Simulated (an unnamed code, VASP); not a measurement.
# KI: VASP beside the unnamed code, part 2 of 2

Wanted: the spread between two codes on one cell, functional and k mesh. The cell is taken from a series of runs on this material, whose earlier steps may have relaxed, scaled, displaced or heated it; both programs get it as it stands.

VASP 6.6.1 and the unnamed code.

So far: Starting point; VASP: dielectric response, PBE.

**3. The unnamed code: dielectric response, PBE**

Level of this step: the unnamed code beside VASP: Kohn-Sham DFT, plane waves, PBE (unnamed code).

The unnamed code runs on its default PAW (the set named soft_2) files.

The same cell, functional and mesh now go to the unnamed code, which takes its cutoff from its data sets.

The input, input.yaml:

```yaml
crystal:
  lattice:
    - [0.0, 3.532775, 3.532775]
    - [3.532775, 0.0, 3.532775]
    - [3.532775, 3.532775, 0.0]
  atoms:
    - { symbol: K, position: [0.0, 0.0, 0.0] }
    - { symbol: I, position: [0.5, 0.5, 0.5] }
kpoints:
  mp_grid: { grid: [6, 6, 6] }
hamiltonian:
  xc: pbe
scf:
  occupations: { method: fixed }
dielectric: {}
```

Started as:

```console
$ dft run input.yaml --threads 3 --pin off --max-ram 92160MiB --backend cuda --events-out ev --progress --plain --runs-dir out --devices 1 --max-vram 13GiB
```

Numbers of over 12 decimals in the logs are rounded to 6 here.

What it wrote:

```text
GPUs: using 1 of 1 available (devices: 1).
Engine: dft, x86_64-unknown-linux-gnu
Pseudopotentials: kind: paw
Pseudopotential: K, paw, valence charge 9, recommended cutoff 420 eV (normal), K.paw
Pseudopotential: I, paw, valence charge 17, recommended cutoff 420 eV (normal), I.paw
Functional definition: PBE
  parameter kappa = 0.804
  parameter beta = 0.066725
  exchange = pbe_x(kappa = kappa, mu = beta*pi^2/3)
  correlation = pbe_c(beta = beta)
device memory: the entry about to start is reckoned to put 0.9 GiB on a device that reports 37.1 GiB free (of which the cap on the GPU budget leaves the run 13.0 GiB)
GPU FFT provider: cuFFT
GPU libraries: cuBLAS 13.8.2, cuFFT 12.4.0, cuSOLVER 12.3.4
Crystal: 2 atoms, lattice volume = 88.182 Å³
Basis set: ecut = 420 eV, 1759 PW (Γ), exchange–correlation on 72×72×72 points (8 copies of the dense FFT grid, shifted against one another)
Bands: 17, of which v1, the nominal top of the filled ones, is band 13 counted from 1 (12 counted from 0)
Symmetry: 48 space group operations
k-points: 30 of 216 (irreducible under 8 space group operations, time reversal used)
Non-local potential: K, projectors of the file, l = 0: 3, l = 1: 2, l = 2: 2
Non-local potential: I, projectors of the file, l = 0: 2, l = 1: 2, l = 2: 2, l = 3: 2
PAW form: soft (Blöchl's): semilocal exchange-correlation on the pseudo side does not see the compensation charge
PAW one-centre angular grid: K, 110 points (default); XC on 64 Gauss nodes
PAW one-centre angular grid: I, 590 points (default); XC on 64 Gauss nodes
Initial density: superposition of atomic densities (neutral atoms: chi_scale 0, normalization atom), corrected by the library's trained network
Initial wavefunctions: pseudopotential atomic-orbital guess
GPU buffer pool allocated for 46656 grid points (all kernels)
GPU transforms: local potential and band sums: pruned to the plane-wave sphere, on 36×36×36
Functional: x = pbe(κ = 0.804, μ = 0.219515), c = pbe(β = 0.066725)
SCF iter   1: F=—  HF=-9053.689954 eV  |F-HF|=—  |Δ(HF+E_count)|=         —  Δρ=1.97e-4  dr2=4.71e-5  ethr=1.77e-3  ⟨swp⟩=5.1  Hψ=2373  notcnv=0  defer=58
preconditioner: auto → none  [insulator: Δε(μ)=3.960 eV  Ē_g=13.748 eV  n_scr=14 (ndim 8)  ℏωp=14.8 eV  f_vac=0.139  ε∞_Penn≈2.2]
SCF iter   2: F=—  HF=-9053.689812 eV  |F-HF|=—  |Δ(HF+E_count)|=   1.43e-4  Δρ=8.73e-5  dr2=3.73e-6  ethr=1.81e-7  ⟨swp⟩=3.0  Hψ=1436  notcnv=0  defer=58
SCF iter   3: F=—  HF=-9053.689933 eV  |F-HF|=—  |Δ(HF+E_count)|=   1.22e-4  Δρ=4.03e-5  dr2=9.78e-7  ethr=1.44e-8  ⟨swp⟩=2.0  Hψ=904  notcnv=0  defer=58
SCF iter   4: F=—  HF=-9053.689942 eV  |F-HF|=—  |Δ(HF+E_count)|=   8.72e-6  Δρ=7.33e-6  dr2=2.61e-8  ethr=3.76e-9  ⟨swp⟩=3.0  Hψ=883  notcnv=0  defer=60
SCF iter   5: F=—  HF=-9053.689942 eV  |F-HF|=—  |Δ(HF+E_count)|=   4.30e-8  Δρ=3.12e-6  dr2=5.41e-9  ethr=1.01e-10  ⟨swp⟩=2.0  Hψ=900  notcnv=0  defer=60
SCF iter   6: F=—  HF=-9053.689942 eV  |F-HF|=—  |Δ(HF+E_count)|=  3.82e-10  Δρ=7.03e-7  dr2=1.89e-10  ethr=2.08e-11  ⟨swp⟩=2.0  Hψ=896  notcnv=0  defer=60
SCF iter   7: F=-9053.689942 eV  HF=-9053.689942 eV  |F-HF|=1.64e-11  |Δ(HF+E_count)|=  1.46e-10  Δρ=1.26e-7  dr2=7.53e-12  ethr=1.00e-12  ⟨swp⟩=7.8  Hψ=2604  notcnv=0
SCF 1 converged in 7 iterations: F = -9053.689942 eV  dr2 = 7.53e-12
  greatest PAW one-centre occupation: 0.999 electrons in one spin orbital (limit 2), on the I atom at site 1 (counted from 0), in its partial waves of l = 2
the response reads at least the filled bands of the reference SCF and the lowest empty band at each k-point, and that SCF's band table does not vouch for those bands. The notice of the band table in this run's record says why
device memory: the entry about to start is reckoned to put 0.4 GiB on a device that reports 37.8 GiB free (of which the cap on the GPU budget leaves the run 13.0 GiB)
NSCF: frozen V_eff on 1 k-points
device memory: the entry about to start is reckoned to put 0.4 GiB on a device that reports 37.9 GiB free (of which the cap on the GPU budget leaves the run 13.0 GiB)
NSCF: frozen V_eff on 1 k-points
device memory: the entry about to start is reckoned to put 0.1 GiB on a device that reports 37.9 GiB free (of which the cap on the GPU budget leaves the run 13.0 GiB)
device memory: the entry about to start is reckoned to put 0.9 GiB on a device that reports 37.9 GiB free (of which the cap on the GPU budget leaves the run 13.0 GiB)
DFPT response loops at Γ: preconditioner auto → none (the input reference at scf.mixing.eps_inf says where Resta's filter doesn't serve); β = 0.50; Broyden in place of MSR1
── the response to a field inside a basis, on 6×6×6 k-points: an SCF that follows is theirs, and a resumed run solves both again ──
device memory: the entry about to start is reckoned to put 0.2 GiB on a device that reports 30.9 GiB free (of which the cap on the GPU budget leaves the run 13.0 GiB)
GPU FFT provider: cuFFT
GPU libraries: cuBLAS 13.8.2, cuFFT 12.4.0, cuSOLVER 12.3.4
Bands: 14, of which v1, the nominal top of the filled ones, is band 13 counted from 1 (12 counted from 0)
k-points: 28 of 216 (irreducible under 12 space group operations)
Initial density: handed on by an earlier stage of this run
Initial wavefunctions: pseudopotential atomic-orbital guess (no wavefunctions were taken with the density)
GPU buffer pool allocated for 46656 grid points (all kernels)
GPU transforms: band sums: pruned to the plane-wave sphere, on 36×36×36
Eigensolver: Dense (28 Hₖ)
SCF iter   1: F=—  HF=-9053.688209 eV  |F-HF|=—  |Δ(HF+E_count)|=         —  Δρ=5.40e-5  dr2=4.56e-7  ethr=1.00e-1
preconditioner: auto → none  [insulator: Δε(μ)=4.172 eV  Ē_g=12.483 eV  n_scr=14 (ndim 8)  ℏωp=14.8 eV  f_vac=0.136  ε∞_Penn≈2.4]
SCF iter   2: F=—  HF=-9053.688210 eV  |F-HF|=—  |Δ(HF+E_count)|=   9.97e-7  Δρ=2.57e-5  dr2=1.16e-7  ethr=1.75e-9
SCF iter   3: F=-9053.688210 eV  HF=-9053.688210 eV  |F-HF|=2.75e-9  |Δ(HF+E_count)|=   4.16e-7  Δρ=4.46e-6  dr2=1.28e-8  ethr=4.45e-10
SCF 1 converged in 3 iterations: F = -9053.688210 eV  dr2 = 1.28e-8
device memory: the entry about to start is reckoned to put 0.1 GiB on a device that reports 31.0 GiB free (of which the cap on the GPU budget leaves the run 13.0 GiB)
device memory: the entry about to start is reckoned to put 1.6 GiB on a device that reports 31.6 GiB free (of which the cap on the GPU budget leaves the run 12.9 GiB)
DFPT response loops at Γ: mixed as the last ones told, above
SCF converged after 7 iterations
Free energy (F): -9053.689942 eV
Harris-Foulkes:  -9053.689942 eV  (|F-HF|=1.64e-11)
Internal energy: -9053.689942 eV  (E = F + TS)
E sigma→0 (E₀):  -9053.689942 eV
Fermi energy:    2.266727 eV
--- Per-component energies (eV) ---
  E_band       = -521.547788
  E_kinetic    = 443.092251
  E_local      = -2830.524364  (includes V_loc(G=0)·N_el)
  E_nonlocal   = -77.391539
  E_hartree    = 1342.092457
  E_xc         = -263.476193
  E_vxc        = -293.790760  (∫ρ·V_xc dr)
  E_paw        = -5599.050190  (= ΣΔE_a)
  E_vpaw       = -447.118112  (= ΣTr[D̂ρ^β])
  E_aug_tail   = -0.000007  (compensation charges beyond the density's cutoff)
  E_ewald      = -2068.432357
  E_smearing   = -0.000000  (= −TS)
  E_closure    = -0.000000  (closes the sum)
  Σ components = -9053.689942   (vs F -9053.689942, Δ=0.00e0)
--- Band table (eV; the first three rows and the last of 30) ---
  k-point 0: bands = [... 9 lower, -8.2351, 2.2667, 2.2667, 2.2667, 6.2336, 8.7737, 8.7737, 8.7737]
  k-point 1: bands = [... 9 lower, -8.1626, 1.8495, 2.1763, 2.1763, 6.8564, 8.6929, 9.0642, 9.0642]
  k-point 2: bands = [... 9 lower, -8.0244, 1.2130, 2.0088, 2.0088, 7.6207, 9.2921, 9.7694, 9.7694]
  k-point 29: bands = [... 9 lower, -8.0482, 1.3977, 1.7059, 1.7239, 7.9401, 8.6670, 9.6795, 10.5848]
--- Dielectric response (ions clamped): 3 representative field directions + reference, inside a basis on a mesh of 216 k-points (Σ response iterations 15) ---
  ε∞ (high-frequency dielectric tensor):
        2.873531    -0.000000     0.000000
       -0.000000     2.873531    -0.000000
        0.000000    -0.000000     2.873531
  Born effective charges Z* (e; rows j = field, columns β = displacement):
    site 0:
         1.14196   -0.00000   -0.00000
         0.00000    1.14196    0.00000
         0.00000    0.00000    1.14196
    site 1:
        -1.14196    0.00000    0.00000
        -0.00000   -1.14196   -0.00000
        -0.00000   -0.00000   -1.14196
  Z* charge neutrality: 2.388e-4 e pre-enforcement
  solved inside a basis spanned on kpoints, on 6×6×6 k-points, its susceptibility summed on 10×10×10: ε∞ is read to err by 6.0e-3, Z* by 1.8e-2 e (field_mesh: kpoints solves on kpoints); Z* is corrected for what the basis lacks
```

The job ended after 22 s (1 × NVIDIA H100 80GB HBM3 (shared by up to 6 runs) with 3 threads of AMD EPYC 7R13 (Zen 3), shared host; peak memory 1.2 GiB).

The column dr2 measures how far the density is from self-consistency, as an energy; F and HF (Harris–Foulkes) agree once it is small.

**4. Side by side**

Known differences besides the potentials themselves: fixed occupations in the unnamed code, narrow Gaussian smearing in VASP; VASP's response is taken on the typed mesh, the unnamed code refines its own for the field response alone; the data sets hold 26 valence electrons in the unnamed code (on its default PAW (the set named soft_2) files) and 16 in VASP; the cutoff is 420 eV in the unnamed code and 400 eV in VASP. Total energies have different zeros and are not compared.

Compared:

```
                                    quantity  unnamed  VASP  difference
                                       ε∞ xx    2.87   2.87     -0.04 %
                                       ε∞ yy    2.87   2.87     -0.04 %
                                       ε∞ zz    2.87   2.87     -0.04 %
Born charge of K1 (mean of the diagonal) (e)    1.14   1.14        0.00
Born charge of I2 (mean of the diagonal) (e)   -1.14  -1.14        0.00
```

**5. What came out**

- difference in ε∞ xx (dielectric response, PBE): -0.038 %

In words: The difference in ε∞ xx is -0.038 % (dielectric response, PBE), within the 5 % picked in this series as the mark of a large difference. The data sets hold unlike numbers of valence electrons (26 in the unnamed code and 16 in VASP), so part of the differences may come from the potentials. How closely two codes agree says nothing of how well the functional describes the real material.

[Lines on the potential files, build, host, timing and source positions are cut from VASP's logs without a mark.]

[Logs are printed without paths, hosts, clocks, repeated set-up lines and the standing remarks that a program may print on its own settings, such as how far it seeks lower states.]

[Hosts, paths, dates, database ids (printed as entryN), source tags and the programs' standing remarks are cut or masked in the printed files.]

[VASP runs that did not converge can be left out without a line of their own.]
